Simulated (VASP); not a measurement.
Wanted: the native input for a VASP 6.6.1 run.

```yaml
Task: single point
Functional: PBEsol
Potentials_or_basis: VASP PAW PBE potentials, release 64 (Ir, Co)
Cutoff: 520 eV
k_mesh: 8 × 8 × 8
Occupations: fermi-dirac, width 0.05 eV
Spin: collinear spin, ferromagnetic start
Starting_moments: "[0.6, 2.0, 2.0, 2.0] μB"
Dipole_correction: no
Further_INCAR_settings: ALGO = Fast; EDIFF = 1e-06; NBANDS = 30
```

The structure of Co3Ir lies in POSCAR:

```
Co3Ir
1.0
    3.5094269892      0.0000000000      0.0000000000
    0.0000000000      3.5094269892      0.0000000000
    0.0000000000      0.0000000000      3.5094269892
Ir Co
1 3
Direct
    0.0000000000      0.0000000000      0.0000000000
    0.5000000000      0.5000000000      0.0000000000
    0.5000000000      0.0000000000      0.5000000000
    0.0000000000      0.5000000000      0.5000000000
```

The input as run:

INCAR

```
SYSTEM = Co3Ir
PREC = Accurate ; ENCUT = 520
EDIFF = 1E-6 ; ISMEAR = -1
SIGMA = 0.05 ; LREAL = .False.
LASPH = .True. ; NELM = 150
ALGO = Fast ; ISIF = 2
LWAVE = .False. ; LCHARG = .False.
ISPIN = 2 ; MAGMOM = 0.6 2 2 2
LORBIT = 11 ; LMAXMIX = 4
GGA = PS ; NBANDS = 30
```

KPOINTS

```
Automatic mesh
0
Gamma
  8 8 8
  0 0 0
```

Potentials or basis: VASP PAW PBE potentials, release 64 (Ir, Co).

Launch:

```bash
$ cat potpaw_PBE.64/Ir/POTCAR potpaw_PBE.64/Co/POTCAR > POTCAR
$ mpirun -np 1 vasp_std > vasp.out
```

Results of the run:

| Quantity | Value |
| --- | --- |
| Pressure | 9.4 GPa |
| Net moment | 2.80 μB per cell |
| Site moments | Ir +0.19; Co +0.87 μB |
| Valence electrons inside the program's atomic spheres | Ir 8.64; Co 8.46 |

Caveat: the cell stands under pressure; the PAW data sets were made with another functional, which shifts forces and pressure a little.

Wall time 93 s on 1 thread of Intel(R) Xeon(R) Platinum 8488C (Sapphire Rapids), with other jobs on the host, peak memory 0.22 GiB.
